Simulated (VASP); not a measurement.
# BeAu (P2_13) in VASP: single point with r2SCAN

Aim: the single point of BeAu with r2SCAN.

Program: VASP 6.6.1. These are calculated values, not measurements. Logs are shortened: lines on timing, memory, paths and dates and some standing lists are left out, and cuts for length are marked.

**1. The cell of the first run**

The structure is cubic, space group P2_13 (No. 198). The conventional cell has a = 4.837 Å, b = 4.837 Å, c = 4.837 Å, α = 90.00°, β = 90.00°, γ = 90.00°. Within 3.4 Å of Be (site symmetry 3) lie 7 Au at 2.57 to 2.61 Å and 6 Be at 2.99 Å. Within 3.4 Å of Au (site symmetry 3) lie 7 Be at 2.57 to 2.61 Å and 6 Au at 2.98 Å.

**2. Single point, r2SCAN (volume scaled by 1.10, then relaxed in part)**

The input, POSCAR:

```
BeAu
1.0
    4.8369790744      0.0000000000      0.0000000000
    0.0000000000      4.8369790744      0.0000000000
    0.0000000000      0.0000000000      4.8369790744
Be Au
4 4
Direct
    0.8450313883      0.8450313883      0.8450313883
    0.6549686117      0.1549686117      0.3450313883
    0.3450313883      0.6549686117      0.1549686117
    0.1549686117      0.3450313883      0.6549686117
    0.1517164412      0.1517164412      0.1517164412
    0.3482835588      0.8482835588      0.6517164412
    0.6517164412      0.3482835588      0.8482835588
    0.8482835588      0.6517164412      0.3482835588
```

The input, INCAR.step1:

```
ALGO = Normal
EDIFF = 1E-4
ENCUT = 520
GGA = PE
ISMEAR = 0
LASPH = True
LCHARG = False
LREAL = False
LWAVE = True
NBANDS = 36
NELM = 80
PREC = Accurate
SIGMA = 0.1
```

The input, INCAR.step2:

```
ALGO = Normal
EDIFF = 1E-7
ENCUT = 520
ISIF = 2
ISMEAR = 0
ISTART = 1
LASPH = True
LCHARG = False
LMIXTAU = True
LREAL = False
LWAVE = False
METAGGA = R2SCAN
NBANDS = 36
NELM = 80
PREC = Accurate
SIGMA = 0.1
```

The input, KPOINTS:

```
k-points
0
Gamma
  8 8 8
```

Potentials or basis: VASP PAW PBE potentials, release 64 (Be, Au).

The run is started by

```sh
$ cat potpaw_PBE.64/Be/POTCAR potpaw_PBE.64/Au/POTCAR > POTCAR
$ cp INCAR.step1 INCAR
$ mpirun -np 1 vasp_std > vasp.out
$ cp INCAR.step2 INCAR
$ mpirun -np 1 vasp_std > vasp.out
```

OUTCAR:

```text
EDIFF = 1E-7
   ENCUT = 520
   ISIF = 2
   ISMEAR = 0
   ISTART = 1
   LASPH = True
   LREAL = False
   METAGGA = R2SCAN
   NELM = 80
   PREC = Accurate

 ion  position               nearest neighbor table
   1  0.845  0.845  0.845-   5 2.57   6 2.58   7 2.58   8 2.58   7 2.61   8 2.61   6 2.61
   2  0.655  0.155  0.345-   6 2.57   5 2.58   7 2.58   8 2.58   7 2.61   8 2.61   5 2.61
   3  0.345  0.655  0.155-   7 2.57   6 2.58   5 2.58   8 2.58   8 2.61   6 2.61   5 2.61
   4  0.155  0.345  0.655-   8 2.57   6 2.58   7 2.58   5 2.58   6 2.61   5 2.61   7 2.61
   5  0.152  0.152  0.152-   1 2.57   2 2.58   3 2.58   4 2.58   3 2.61   4 2.61   2 2.61   6 2.98
                             7 2.98   8 2.98   6 2.98   8 2.98   7 2.98
   6  0.348  0.848  0.652-   2 2.57   1 2.58   3 2.58   4 2.58   3 2.61   4 2.61   1 2.61   8 2.98
                             5 2.98   5 2.98   7 2.98   7 2.98   8 2.98
   7  0.652  0.348  0.848-   3 2.57   2 2.58   1 2.58   4 2.58   4 2.61   2 2.61   1 2.61   8 2.98
                             5 2.98   8 2.98   6 2.98   6 2.98   5 2.98
   8  0.848  0.652  0.348-   4 2.57   2 2.58   3 2.58   1 2.58   2 2.61   1 2.61   3 2.61   7 2.98
                             5 2.98   7 2.98   5 2.98   6 2.98   6 2.98

  LATTYP: Found a simple cubic cell.
 ALAT       =     4.8369790744

  Lattice vectors:

 A1 = (   4.8369790744,   0.0000000000,   0.0000000000)
 A2 = (   0.0000000000,   4.8369790744,   0.0000000000)
 A3 = (   0.0000000000,   0.0000000000,   4.8369790744)

Analysis of symmetry for initial positions (statically):
=====================================================================
 Subroutine PRICEL returns:
 Original cell was already a primitive cell.

 Routine SETGRP: Setting up the symmetry group for a
 simple cubic supercell.

 Subroutine GETGRP returns: Found 12 space group operations
 (whereof  3 operations were pure point group operations)
 out of a pool of 48 trial point group operations.

The static configuration has the point symmetry C_3 .
 The point group associated with its full space group is T   .

Analysis of symmetry for dynamics (positions and initial velocities):
=====================================================================
 Subroutine PRICEL returns:
 Original cell was already a primitive cell.

 Routine SETGRP: Setting up the symmetry group for a
 simple cubic supercell.

 Subroutine GETGRP returns: Found 12 space group operations
 (whereof  3 operations were pure point group operations)
 out of a pool of 48 trial point group operations.

The dynamic configuration has the point symmetry C_3 .
 The point group associated with its full space group is T   .

[... 112 lines left out ...]
   EDIFFG = 0.1E-05   stopping-criterion for IOM
   NSW    =      0    number of steps for IOM
   IBRION =     -1    ionic relax: 0-MD 1-quasi-New 2-CG
   NFREE  =      0    steps in history (QN), initial steepest desc. (CG)
   ISIF   =      2    stress and relaxation
   ISYM   =      2    0-nonsym 1-usesym 2-fastsym
   POTIM  = 0.5000    time-step for ionic-motion
   TEBEG  =    0.0;   TEEND  =   0.0 temperature during run
   PSTRESS=    0.0 pullay stress
   NELECT =      52.0000    total number of electrons
   NUPDOWN=      -1.0000    fix difference up-down
   EMIN   =  10.00;   EMAX   =-10.00  energy-range for DOS
   EFERMI =   0.00;   METHOD = LEGACY
   ISMEAR =     0;   SIGMA  =   0.10  broadening in eV -4-tet -1-fermi 0-gaus
   EFERMI_NEDOS =   21; number of points for ismear=-14 and -15
   IALGO  =     38    algorithm
   IMIX   =      4    mixing-type and parameters
     AMIX     =   0.40;   BMIX     =  1.00
     AMIX_MAG =   1.60;   BMIX_MAG =  1.00
  volume/ion in A,a.u.               =      14.15        95.46
  Fermi-wavevector in a.u.,A,eV,Ry     =   1.263286  2.387265 21.713428  1.595892
  Thomas-Fermi vector in A             =   2.396651
   LORBIT       =      0    0 simple, 1 ext, 2 COOP (PROOUT), +10 PAW based schemes
   METAGGA = R2SCAN    functional components
   LHFCALC =     F    Hartree Fock is set to
   AEXX    =    0.0000 exact exchange contribution
   IVDW    =     0    specifies the selected vdW correction
   LEPSILON=     F    determine dielectric tensor
   LRPA    =     F    only Hartree local field effects (RPA)
 non-spin polarized calculation
 Gauss-broadening in eV      SIGMA  =   0.10
  energy-cutoff  :      520.00
  volume of cell :      113.17
 maximum number of plane-waves:      3112
   NGX = 17   NGY = 17   NGZ = 17

 number of electron      52.0000005 magnetization

 Free energy of the ion-electron system (eV)
  ---------------------------------------------------
  ext. energy  EPLUGINS =         0.00000000
  ---------------------------------------------------
  free energy    TOTEN  =      -220.44429577 eV

  energy without entropy =     -220.43398348  energy(sigma->0) =     -220.43913962

 E-fermi :   7.5756     XC(G=0): -12.3618

 val. band max:        7.5673010841   @ k =   0.1250   0.1250   0.0000
 cond. band min:       7.5762520674   @ k =   0.1250   0.1250   0.1250
 fundamental gap:      0.0089509833
 Fermi energy:         7.5756273113

 k-point     1 :       0.0000    0.0000    0.0000
  band No.  band energies     occupation
      1      -2.9111      2.00000
      2       0.5520      2.00000
      3       0.5520      2.00000
      4       0.5520      2.00000
      5       1.2877      2.00000
      6       1.2877      2.00000
[... 925 lines left out ...]
     35      13.6188      0.00000
     36      14.8372      0.00000

 [... further k-points ...]
[... 5 lines left out ...]
  --------------------------------------------------------------------------------------
  -------------------------------------------------------------------------------------
  Total       -8.5539026     -8.5539026     -8.5539026     -0.0000000      0.0000000      0.0000000
  in kB     -121.1022624   -121.1022624   -121.1022624     -0.0000000      0.0000000      0.0000000
  external PRESSURE =    -121.1022624 kB  Pullay stress =       0.0000000 kB

 VOLUME and BASIS-vectors are now :
 -----------------------------------------------------------------------------
  energy-cutoff  :      520.00
  volume of cell :      113.17
      direct lattice vectors                 reciprocal lattice vectors
     4.836979074  0.000000000  0.000000000     0.206740609  0.000000000  0.000000000
     0.000000000  4.836979074  0.000000000     0.000000000  0.206740609  0.000000000
     0.000000000  0.000000000  4.836979074     0.000000000  0.000000000  0.206740609

 POSITION                                       TOTAL-FORCE (eV/Angst)
 -----------------------------------------------------------------------------------
      4.08740      4.08740      4.08740         0.008939      0.008939      0.008939
      3.16807      0.74958      1.66891        -0.008939     -0.008939      0.008939
      1.66891      3.16807      0.74958         0.008939     -0.008939     -0.008939
      0.74958      1.66891      3.16807        -0.008939      0.008939     -0.008939
      0.73385      0.73385      0.73385        -0.002874     -0.002874     -0.002874
      1.68464      4.10313      3.15234         0.002874      0.002874     -0.002874
      3.15234      1.68464      4.10313        -0.002874      0.002874      0.002874
      4.10313      3.15234      1.68464         0.002874     -0.002874      0.002874
 -----------------------------------------------------------------------------------
    total drift:                                0.000000      0.000000     -0.000000

  FREE ENERGIE OF THE ION-ELECTRON SYSTEM (eV)
  ---------------------------------------------------
  free  energy   TOTEN  =      -220.4442957693 eV

  energy  without entropy=     -220.4339834781  energy(sigma->0) =     -220.43913962
```

OSZICAR.step1:

```text
N       E                     dE             d eps       ncg     rms          rms(c)
DAV:   1     0.267958228185E+03    0.26796E+03   -0.24903E+04  3240   0.134E+03
DAV:   2    -0.223062516319E+02   -0.29026E+03   -0.27573E+03  3468   0.280E+02
DAV:   3    -0.330158279128E+02   -0.10710E+02   -0.10490E+02  4036   0.565E+01
DAV:   4    -0.331787395571E+02   -0.16291E+00   -0.16239E+00  3840   0.778E+00
DAV:   5    -0.331814135538E+02   -0.26740E-02   -0.26728E-02  3916   0.980E-01    0.168E+01
DAV:   6    -0.289823617768E+02    0.41991E+01   -0.17476E+01  3648   0.277E+01    0.106E+01
DAV:   7    -0.289008021665E+02    0.81560E-01   -0.70018E-01  3596   0.528E+00    0.542E+00
DAV:   8    -0.288577313813E+02    0.43071E-01   -0.35531E-02  3784   0.988E-01    0.700E-01
DAV:   9    -0.288551648561E+02    0.25665E-02   -0.68541E-03  3824   0.584E-01    0.118E-01
DAV:  10    -0.288552535258E+02   -0.88670E-04   -0.30698E-04  3260   0.871E-02
   1 F= -.28855254E+02 E0= -.28850048E+02  d E =-.104107E-01
```

Run time: 12 min. Hardware: 1 thread of Oxide Virtual Turin-like, shared host; peak memory 0.28 GiB.

Results:

```
Free energy            : -220.4443 eV
Pressure               : -12.1 GPa
Largest force          : 0.015 eV/Å
Band gap on the k mesh : zero (band 26 reaches 7.98 eV, above the bottom of band 27 at 5.78 eV)
```

Forces on the atoms (eV/Å):
```
Be   0.009  0.009  0.009
Be  -0.009 -0.009  0.009
Be   0.009 -0.009 -0.009
Be  -0.009  0.009 -0.009
Au  -0.003 -0.003 -0.003
Au   0.003  0.003 -0.003
Au  -0.003  0.003  0.003
Au   0.003 -0.003  0.003
```

Levels at points of the mesh, in eV from the Fermi level:
```tsv
k point	band 23	band 24	band 25	band 26	band 27	band 28	band 29	band 30
(0.00, 0.00, 0.00)	-2.29	-2.29	-0.49	-0.49	-0.49	4.35	4.35	4.63
(0.50, 0.00, 0.00)	-1.70	-1.70	-0.44	-0.44	0.85	0.85	2.64	2.64
(0.50, 0.50, 0.00)	-3.56	-3.56	0.40	0.40	1.15	1.15	3.23	3.23
(0.50, 0.50, 0.50)	-3.45	-3.45	-1.80	-1.80	-1.80	-1.80	7.02	7.02
```

Caveat: the PAW data sets were made with another functional, which shifts forces and pressure a little; spin-orbit coupling is left out, which moves the levels of the heavy elements.
